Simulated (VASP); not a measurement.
# MgZn2As2O8 (P1) in VASP: notebook

MgZn2As2O8 is run at these levels: PBEsol; tasks: single point.

All numbers are computed with VASP 6.6.1; they aren't measurements. Logs are shortened: lines on timing, memory, paths and dates and some standing lists are left out, and cuts for length are marked.

## (1) The cell of the first run

The typed cell holds 26 atoms: a = 5.353 Å, b = 8.585 Å, c = 9.030 Å, α = 90.00°, β = 119.76°, γ = 90.00°.

## (2) Single point, PBEsol

Contents of INCAR:

```
PREC = Accurate
ENCUT = 520
EDIFF = 1E-7
ISMEAR = -1
SIGMA = 0.05
LREAL = Auto
LASPH = True
NELM = 80
ALGO = Normal
ISIF = 2
LWAVE = False
LCHARG = False
GGA = PS
NBANDS = 103
```

Contents of KPOINTS:

```
Automatic mesh
0
Gamma
  2 1 2
```

Contents of POSCAR:

```
MgZn2As2O8
1.0
    5.3526670000      0.0000000000      0.0000000000
    0.0000000000      8.5850710000      0.0000000000
   -4.4827380000      0.0000000000      7.8385040000
Mg Zn As O
2 4 4 16
Direct
   -0.0006072096      0.0060919706     -0.0020412058
    0.0153569353      0.4899202348      0.4971739505
    0.0777624920      0.3593796720      0.1454103997
    0.9648358313      0.6291386524      0.8912287345
    0.9943516354      0.8509073483      0.3949222964
    0.0509028936      0.1296320089      0.6347384654
    0.3344045471      0.6939721291      0.2899915596
    0.6829729727      0.2991239094      0.7152385200
    0.6569696009      0.1912273061      0.2018497407
    0.3450758961      0.7915717878      0.8164823288
    0.2548747725      0.6352422711      0.4420869084
    0.7709619303      0.3859490504      0.5812078427
    0.6403446919      0.1112862083      0.0303501791
    0.2228433949      0.8404123856      0.9481273467
    0.2329884504      0.5627676230      0.1259296417
    0.8326671607      0.4183308443      0.8958342051
    0.8278090678      0.0656255493      0.3778909853
    0.1909998366      0.9193168001      0.6524714410
    0.1598104271      0.8734697710      0.2419084050
    0.8464859970      0.1268714027      0.7635640678
    0.8016264692      0.3780166757      0.2257190913
    0.1891976656      0.6176070064      0.7508830767
    0.7019853175      0.7078217524      0.3998211904
    0.3126741467      0.2926591987      0.6077180033
    0.3083232494      0.2002662529      0.1416214114
    0.7042678740      0.7973026665      0.8938312719
```

Potentials or basis: VASP PAW PBE potentials, release 64 (Mg, Zn, As, O).

On the command line:

```sh
$ cat potpaw_PBE.64/Mg/POTCAR potpaw_PBE.64/Zn/POTCAR potpaw_PBE.64/As/POTCAR potpaw_PBE.64/O/POTCAR > POTCAR
$ mpirun -np 1 vasp_std > vasp.out
```

OUTCAR:

```text
PREC = Accurate
   ENCUT = 520
   EDIFF = 1E-7
   ISMEAR = -1
   LREAL = Auto
   LASPH = True
   NELM = 80
   ISIF = 2
   GGA = PS

 ion  position               nearest neighbor table
   1  0.999  0.006  0.998-  14 2.05  20 2.12  19 2.24  25 2.25  26 2.26  13 2.27   3 3.25
   2  0.015  0.490  0.497-  12 2.02  11 2.02  24 2.20  22 2.28  21 2.34  23 2.37   5 3.22   6 3.30

   3  0.078  0.359  0.145-  25 1.85  21 1.95  15 1.98  16 2.03   9 2.93   1 3.25
   4  0.965  0.629  0.891-  16 1.95  15 1.96  26 2.02  22 2.14  14 2.18  10 2.81
   5  0.994  0.851  0.395-  19 1.99  23 2.01  17 2.02  18 2.10  11 2.23   7 2.78   2 3.22
   6  0.051  0.130  0.635-  18 1.93  20 1.95  24 2.08  17 2.09   8 2.82   2 3.30
   7  0.334  0.694  0.290-  11 1.70  23 1.71  15 1.72  19 1.74   5 2.78
   8  0.683  0.299  0.715-  20 1.66  12 1.68  24 1.72  16 1.75   6 2.82
   9  0.657  0.191  0.202-  13 1.66  25 1.67  21 1.75  17 1.76   3 2.93
  10  0.345  0.792  0.816-  22 1.67  14 1.67  26 1.69  18 1.69   4 2.81
  11  0.255  0.635  0.442-   7 1.70   2 2.02   5 2.23
  12  0.771  0.386  0.581-   8 1.68   2 2.02
  13  0.640  0.111  0.030-   9 1.66   1 2.27
  14  0.223  0.840  0.948-  10 1.67   1 2.05   4 2.18
  15  0.233  0.563  0.126-   7 1.72   4 1.96   3 1.98
  16  0.833  0.418  0.896-   8 1.75   4 1.95   3 2.03
  17  0.828  0.066  0.378-   9 1.76   5 2.02   6 2.09
  18  0.191  0.919  0.652-  10 1.69   6 1.93   5 2.10
  19  0.160  0.873  0.242-   7 1.74   5 1.99   1 2.24
  20  0.846  0.127  0.764-   8 1.66   6 1.95   1 2.12
  21  0.802  0.378  0.226-   9 1.75   3 1.95   2 2.34
  22  0.189  0.618  0.751-  10 1.67   4 2.14   2 2.28
  23  0.702  0.708  0.400-   7 1.71   5 2.01   2 2.37
  24  0.313  0.293  0.608-   8 1.72   6 2.08   2 2.20
  25  0.308  0.200  0.142-   9 1.67   3 1.85   1 2.25
  26  0.704  0.797  0.894-  10 1.69   4 2.02   1 2.26

  LATTYP: Found a simple monoclinic cell.
 ALAT       =     5.3526670000
 B/A-ratio  =     1.6038866232
 C/A-ratio  =     1.4734018166
 COS(beta)  =    -0.1103042845

  Lattice vectors:

 A1 = (   5.3526670000,   0.0000000000,   0.0000000000)
 A2 = (   0.0000000000,  -8.5850710000,   0.0000000000)
 A3 = (  -0.8699290000,   0.0000000000,  -7.8385040000)

Analysis of symmetry for initial positions (statically):
=====================================================================
 Subroutine PRICEL returns:
 Original cell was already a primitive cell.

 Routine SETGRP: Setting up the symmetry group for a
 simple monoclinic supercell.

 Subroutine GETGRP returns: Found  1 space group operations
 (whereof  1 operations were pure point group operations)
 out of a pool of  4 trial point group operations.

The static configuration has the point symmetry C_1 .

Analysis of symmetry for dynamics (positions and initial velocities):
=====================================================================
 Subroutine PRICEL returns:
 Original cell was already a primitive cell.

 Routine SETGRP: Setting up the symmetry group for a
 simple monoclinic supercell.

 Subroutine GETGRP returns: Found  1 space group operations
 (whereof  1 operations were pure point group operations)
 out of a pool of  4 trial point group operations.

The dynamic configuration has the point symmetry C_1 .

 Subroutine INISYM returns: Found  1 space group operations
 (whereof  1 operations are pure point group operations),
 and found     1 'primitive' translations

----------------------------------------------------------------------------------------

                                     Primitive cell

  volume of cell :     360.2030

  direct lattice vectors                    reciprocal lattice vectors
     5.352667000  0.000000000  0.000000000     0.186822756  0.000000000  0.106841493
     0.000000000  8.585071000  0.000000000     0.000000000  0.116481273  0.000000000
    -4.482738000  0.000000000  7.838504000     0.000000000  0.000000000  0.127575364

  length of vectors
     5.352667000  8.585071000  9.029788754     0.215215814  0.116481273  0.127575364

[... 50 lines left out ...]
 non-spin polarized calculation
  energy-cutoff  :      520.00
  volume of cell :      360.20
 maximum number of plane-waves:      9710
 NGX is ok and might be reduce to    40
   NGX = 19   NGY = 31   NGZ = 33

 number of electron     168.0000005 magnetization

 Free energy of the ion-electron system (eV)
  ---------------------------------------------------
  ext. energy  EPLUGINS =         0.00000000
  ---------------------------------------------------
  free energy    TOTEN  =      -153.40153881 eV

  energy without entropy =     -153.40153881  energy(sigma->0) =     -153.40153881

 E-fermi :   1.4671     XC(G=0):  -9.5193

 val. band max:        0.2099602794   @ k =   0.5000   0.0000   0.0000
 cond. band min:       2.6467302168   @ k =   0.0000   0.0000   0.0000
 fundamental gap:      2.4367699374
 Fermi energy:         1.4671008557

 k-point     1 :       0.0000    0.0000    0.0000
  band No.  band energies     occupation
      1     -19.5521      2.00000
      2     -19.3269      2.00000
      3     -19.2092      2.00000
      4     -19.0373      2.00000
      5     -17.6571      2.00000
      6     -17.5122      2.00000
[... 88 lines left out ...]
     95       7.6715      0.00000
     96       7.9352      0.00000

 k-point     2 :       0.5000    0.0000    0.0000
  band No.  band energies     occupation
      1     -19.4446      2.00000
      2     -19.2849      2.00000
      3     -19.1206      2.00000
      4     -19.0373      2.00000
      5     -17.6482      2.00000
      6     -17.5605      2.00000
[... 88 lines left out ...]
     95       7.4385      0.00000
     96       7.9233      0.00000

 k-point     3 :       0.0000    0.0000    0.5000
  band No.  band energies     occupation
      1     -19.5087      2.00000
      2     -19.3657      2.00000
      3     -19.1770      2.00000
      4     -19.0919      2.00000
      5     -17.6609      2.00000
      6     -17.4637      2.00000
[... 88 lines left out ...]
     95       7.6654      0.00000
     96       7.8225      0.00000

 k-point     4 :       0.5000    0.0000    0.5000
  band No.  band energies     occupation
      1     -19.4509      2.00000
      2     -19.2910      2.00000
      3     -19.0922      2.00000
      4     -19.0539      2.00000
      5     -17.6434      2.00000
      6     -17.5308      2.00000
[... 88 lines left out ...]
     95       7.5225      0.00000
     96       7.7414      0.00000
 [bands above 96 left out]

------------------------ aborting loop because EDIFF is reached ----------------------------------------

  FORCE on cell =-STRESS in cart. coord.  units (eV):
  Direction    XX          YY          ZZ          XY          YZ          ZX
  --------------------------------------------------------------------------------------
  -------------------------------------------------------------------------------------
  Total        1.7953079      0.7384900     -2.0770187     -1.2486448      0.4167151     -0.6985988
  in kB        7.9855019      3.2847923     -9.2385472     -5.5539530      1.8535423     -3.1073569
  external PRESSURE =       0.6772490 kB  Pullay stress =       0.0000000 kB

 VOLUME and BASIS-vectors are now :
 -----------------------------------------------------------------------------
  energy-cutoff  :      520.00
  volume of cell :      360.20
      direct lattice vectors                 reciprocal lattice vectors
     5.352667000  0.000000000  0.000000000     0.186822756  0.000000000  0.106841493
     0.000000000  8.585071000  0.000000000     0.000000000  0.116481273  0.000000000
    -4.482738000  0.000000000  7.838504000     0.000000000  0.000000000  0.127575364

 POSITION                                       TOTAL-FORCE (eV/Angst)
 -----------------------------------------------------------------------------------
      0.87583      0.05230      7.82250        -0.544708     -0.611182      0.280962
     -2.14650      4.20600      3.89710        -0.285725      0.405083      0.493728
     -0.23560      3.08530      1.13980        -0.534162      0.733729     -0.388770
      1.16930      5.40120      6.98590         0.222852      0.553318     -0.695480
      3.55210      7.30510      3.09560        -0.592105      0.097091      0.464081
     -2.57290      1.11290      4.97540         0.859502      0.220395     -0.684112
[... 18 lines left out ...]
      1.01550      1.71930      1.11010        -2.250614     -0.572834     -0.263634
     -0.23710      6.84490      7.00630         0.621163     -0.091415      0.260002
 -----------------------------------------------------------------------------------
    total drift:                               -0.019804      0.014498     -0.018937

  FREE ENERGIE OF THE ION-ELECTRON SYSTEM (eV)
  ---------------------------------------------------
  free  energy   TOTEN  =      -153.4015388076 eV

  energy  without entropy=     -153.4015388075  energy(sigma->0) =     -153.40153881
```

It took 6.7 min on 1 thread of Intel Xeon Platinum 8259CL at 2.50GHz (Skylake/Cascade Lake), shared host; peak memory 0.47 GiB.

Results:

* Free energy: -153.4015 eV
* Pressure: 0.1 GPa
* Largest force: 3.332 eV/Å
* Band gap on the k mesh: 2.44 eV, indirect (least direct gap 2.48 eV)

Forces on the atoms (eV/Å):
```
Mg  -0.545 -0.611  0.281
Mg  -0.286  0.405  0.494
Zn  -0.534  0.734 -0.389
Zn   0.223  0.553 -0.695
Zn  -0.592  0.097  0.464
Zn   0.860  0.220 -0.684
As   0.833  0.829  1.033
As  -1.261  3.071 -0.289
As   1.200 -0.620  0.911
As   0.622  0.497 -0.177
O   -0.820 -0.421 -0.019
O    0.813 -0.349 -0.914
O    2.177 -0.780 -1.022
O   -0.906  0.726  1.457
O   -0.115  0.144  1.022
O   -0.611 -0.877 -0.846
O   -0.114  1.144 -0.189
O    0.468  0.661 -1.428
O    0.259 -0.157 -0.501
O    0.526 -2.038  0.977
O    0.073 -0.302  1.326
O   -0.512 -1.712 -0.687
O    0.555 -0.192 -0.453
O   -0.684 -0.356  0.332
O   -2.251 -0.573 -0.264
O    0.621 -0.091  0.260
```

Stress tensor (GPa, compression positive):
```
 0.80 -0.56 -0.31
-0.56  0.33  0.19
-0.31  0.19 -0.92
```

Caveat: the k points lie up to 0.73 Å⁻¹ apart; the PAW data sets were made with another functional, which shifts forces and pressure a little. A k mesh can miss the band edges.

## (3) Single point, PBEsol

Contents of INCAR:

```
SYSTEM = MgZn2As2O8
PREC = Accurate
ENCUT = 520
EDIFF = 1E-6
ISMEAR = -1
SIGMA = 0.05
LREAL = Auto
LASPH = .True.
NELM = 100
ALGO = Normal
ISIF = 2
LWAVE = .False.
LCHARG = .False.
GGA = PS
NBANDS = 103
```

Contents of KPOINTS:

```
regular mesh
0
Gamma
  2 1 2
  0 0 0
```

Contents of POSCAR:

```
MgZn2As2O8
1.0
    5.3526670000      0.0000000000      0.0000000000
    0.0000000000      8.5850710000      0.0000000000
   -4.4827380000      0.0000000000      7.8385040000
Mg Zn As O
2 4 4 16
Direct
   -0.0181767410     -0.0227953852      0.0135867763
    0.0100963003      0.4840612268      0.5206733326
    0.0712110560      0.3656696607      0.1504368691
    1.0006856568      0.6317478330      0.8810992506
    1.0003593785      0.8577797435      0.3910312478
    0.0556522222      0.1200688963      0.6248386172
    0.3353949703      0.6933198339      0.2983349884
    0.6572508276      0.3037715122      0.6963701237
    0.6262441540      0.2006389930      0.1922433158
    0.3776014040      0.7926783599      0.8040564883
    0.2111944876      0.6321904618      0.4245070233
    0.6689002482      0.3846328120      0.5209539984
    0.7091086420      0.1299698046      0.0460036762
    0.2800046958      0.8715478299      0.9424757581
    0.2494585533      0.5493839247      0.1383682397
    0.7955337561      0.4266476072      0.8664408413
    0.7984838553      0.0803254860      0.3748419341
    0.2260127133      0.9248729568      0.6399818129
    0.1552919197      0.8698122590      0.2338583995
    0.8506472778      0.1333594096      0.7523374358
    0.7924582900      0.3792047847      0.2408495295
    0.2012926537      0.6125167748      0.7422589821
    0.7040982986      0.7068200135      0.3906995519
    0.3025083567      0.3097935940      0.6475342744
    0.2572590300      0.1755139824      0.1174331224
    0.7309863483      0.8087760719      0.8781522597
```

Potentials or basis: VASP PAW PBE potentials, release 64 (Mg, Zn, As, O).

On the command line:

```sh
$ cat potpaw_PBE.64/Mg/POTCAR potpaw_PBE.64/Zn/POTCAR potpaw_PBE.64/As/POTCAR potpaw_PBE.64/O/POTCAR > POTCAR
$ mpirun -np 1 vasp_std > vasp.out
```

Wall time 6.1 min (1 thread of Intel Xeon Platinum 8259CL at 2.50GHz (Skylake/Cascade Lake), shared host); peak memory 0.47 GiB.

Results (log left out):

- Free energy: -153.1037 eV
- Pressure: -3.3 GPa
- Largest force: 2.886 eV/Å
- Band gap on the k mesh: 2.11 eV, direct

Forces in eV/Å, atoms in the order of the input:
```
Mg   0.755  1.818 -0.245
Mg  -0.007  0.315 -0.930
Zn  -0.949 -1.128 -0.900
Zn  -0.379 -0.611  0.519
Zn  -1.453  0.476  0.216
Zn  -0.247  1.054 -0.165
As   2.632 -0.915 -0.608
As   0.533  1.183 -1.175
As   0.377 -2.251  0.143
As  -2.722  0.959 -0.024
O   -0.919 -0.299  1.134
O   -0.301 -0.656  1.294
O    0.142 -0.173 -0.115
O   -0.166 -1.294  0.134
O   -0.200  1.939 -0.082
O    0.828  1.135  0.964
O    0.329 -0.199 -0.297
O    0.712 -0.794 -1.172
O    0.153 -0.416  0.158
O   -0.438 -0.201 -0.039
O    0.419  0.449  0.531
O    0.066  0.875  0.626
O   -0.587  0.227 -0.064
O   -0.558 -1.205 -0.655
O    0.717  1.320  0.747
O    1.263 -1.610  0.006
```

Stress tensor (GPa, compression positive):
```
-3.27  0.32  0.45
 0.32 -3.72  0.28
 0.45  0.28 -2.85
```

Levels at points of the mesh, in eV from the valence-band top:
```tsv
k point	band 81	band 82	band 83	band 84	band 85	band 86	band 87	band 88
(0.00, 0.00, 0.00)	-0.40	-0.32	-0.19	0.00	2.11	4.03	4.35	4.63
(0.50, 0.00, 0.00)	-0.34	-0.28	-0.18	-0.10	3.96	4.21	4.47	4.71
(0.00, 0.00, 0.50)	-0.42	-0.36	-0.21	-0.01	3.12	3.19	4.41	4.51
(0.50, 0.00, 0.50)	-0.38	-0.29	-0.21	-0.10	3.91	4.06	4.62	4.81
```

Caveat: the k points lie up to 0.73 Å⁻¹ apart; the PAW data sets were made with another functional, which shifts forces and pressure a little. Expect the measured gap to be larger: semilocal functionals such as PBEsol lack the derivative discontinuity.

## (4) Single point, PBEsol

Contents of INCAR:

```
PREC = Accurate ; ENCUT = 520
EDIFF = 1E-6 ; ISMEAR = -1
SIGMA = 0.05 ; LREAL = Auto
LASPH = True ; NELM = 80
ALGO = Normal ; ISIF = 2
LWAVE = False ; LCHARG = False
GGA = PS ; NBANDS = 103
```

Contents of KPOINTS:

```
regular mesh
0
Gamma
  2 1 2
```

Contents of POSCAR:

```
MgZn2As2O8
1.0
    5.3526670000      0.0000000000      0.0000000000
    0.0000000000      8.5850710000      0.0000000000
   -4.4827380000      0.0000000000      7.8385040000
Mg Zn As O
2 4 4 16
Direct
   -0.0161712835     -0.0062899887     -0.0046309857
   -0.0711859703      0.5063906868      0.4833575386
    0.0920335926      0.3779700832      0.1421955006
    0.9771216727      0.6376417854      0.8727047916
    0.9738185557      0.8667604496      0.3930469385
    0.0130781850      0.1404181748      0.6052557988
    0.3434873555      0.7040710554      0.3106970412
    0.6543180184      0.2889085017      0.7206859880
    0.6357496787      0.1918912494      0.1946034600
    0.3321531850      0.7996905326      0.7927533111
    0.2132199545      0.6295113925      0.4321232725
    0.7018372625      0.3592049501      0.5569812811
    0.6681148998      0.1290728988      0.0268801292
    0.2041716752      0.8527943450      0.9240921482
    0.2273523261      0.5946368993      0.1307775055
    0.8471845134      0.4242480930      0.8857302363
    0.7689377552      0.0557479373      0.3568282927
    0.2209527196      0.9410987981      0.6323783212
    0.1719751517      0.8754033601      0.2616315562
    0.8329773217      0.1172151052      0.7575169956
    0.8449437639      0.3613598536      0.2750779996
    0.1532122119      0.6142872901      0.7339027957
    0.7018809708      0.7064472734      0.3954581129
    0.2969308340      0.2861944881      0.6482359389
    0.2891248864      0.2065096491      0.1321935920
    0.6717280800      0.7728066547      0.8571405972
```

On the command line:

```sh
$ cat potpaw_PBE.64/Mg/POTCAR potpaw_PBE.64/Zn/POTCAR potpaw_PBE.64/As/POTCAR potpaw_PBE.64/O/POTCAR > POTCAR
$ mpirun -np 1 vasp_std > vasp.out
```

Run time: 7 min. Hardware: 1 thread of Intel Xeon Platinum 8259CL at 2.50GHz (Skylake/Cascade Lake), shared host; peak memory 0.46 GiB.

The run converged. Its results:

- Free energy: -153.2022 eV
- Pressure: 0.0 GPa
- Largest force: 3.399 eV/Å
- Band gap on the k mesh: 2.38 eV, indirect (least direct gap 2.41 eV)

Forces on the atoms (eV/Å):
```
Mg  -0.356  0.449 -0.042
Mg   0.591 -0.467  0.785
Zn  -1.452  1.193 -0.274
Zn  -0.671 -0.672  0.420
Zn   0.038 -0.748  0.212
Zn  -0.963 -0.348 -0.013
As  -0.839 -1.240 -0.279
As   0.865  2.208 -0.504
As   2.949 -0.007  0.547
As  -2.452 -0.634 -2.266
O   -0.054 -0.237  0.592
O    0.497 -0.110 -0.348
O    0.823 -0.428  0.084
O    0.216  0.415  0.805
O   -0.227 -1.188 -0.281
O   -0.758 -0.980 -0.145
O   -0.365  0.883  0.347
O   -0.177 -0.942  0.379
O   -0.012  2.140 -1.519
O    0.110 -1.076  0.863
O    0.153 -0.377 -0.676
O    0.815  1.265 -0.437
O    0.693  0.189  0.587
O    0.173  0.815  0.147
O   -1.677 -0.782 -0.612
O    2.081  0.677  1.629
```

Stress tensor (GPa, compression positive):
```
 2.44 -2.61  2.38
-2.61 -0.27 -1.36
 2.38 -1.36 -2.03
```

Levels at points of the mesh, in eV from the valence-band top:
```tsv
k point	band 82	band 83	band 84	band 85	band 86	band 87
(0.00, 0.00, 0.00)	-0.27	-0.11	-0.02	2.38	4.50	4.72
(0.50, 0.00, 0.00)	-0.35	-0.14	0.00	4.43	4.61	4.81
(0.00, 0.00, 0.50)	-0.27	-0.07	-0.05	3.45	3.58	4.70
(0.50, 0.00, 0.50)	-0.26	-0.15	-0.03	4.33	4.46	5.04
```

Caveat: the k points lie up to 0.73 Å⁻¹ apart; the PAW data sets were made with another functional, which shifts forces and pressure a little. A k mesh can miss the band edges.
